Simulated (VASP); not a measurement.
Input of a VASP 6.6.1 run:

Contents of INCAR:

```
SYSTEM = AlIr
PREC = Accurate
ENCUT = 520
EDIFF = 1E-7
ISMEAR = -1
SIGMA = 0.08
LREAL = .FALSE.
LASPH = .TRUE.
NELM = 60
ALGO = Normal
ISIF = 2
LWAVE = .FALSE.
LCHARG = .FALSE.
GGA = PS
NBANDS = 13
```

KPOINTS

```
regular mesh
0
G
  16 16 16
  0 0 0
```

Contents of POSCAR:

```
AlIr
1.0
    2.9628512176      0.0000000000      0.0000000000
    0.0000000000      2.9628512176      0.0000000000
    0.0000000000      0.0000000000      2.9628512176
Al Ir
1 1
Direct
    0.0000000000      0.0000000000      0.0000000000
    0.5000000000      0.5000000000      0.5000000000
```

Potentials or basis: VASP PAW PBE potentials, release 64 (Al, Ir).

The run is started by

```console
$ cat potpaw_PBE.64/Al/POTCAR potpaw_PBE.64/Ir/POTCAR > POTCAR
$ mpirun -np 1 vasp_std > vasp.out
```

(1) What does it give for the band gap on the k mesh?

(2) What does it give for the pressure?

Answers

(1) zero (band 6 reaches 12.59 eV, above the bottom of band 7 at 11.00 eV).

(2) 7.5 GPa.

Caveat: the PAW data sets were made with another functional, which shifts forces and pressure a little; spin-orbit coupling is left out, which moves the levels of the heavy elements.

The PBEsol single point behind this (2 atoms in its input) took 17 s of wall time on one MPI rank of Intel Xeon Platinum 8559C (Emerald Rapids). The host was shared, so the time is rough.
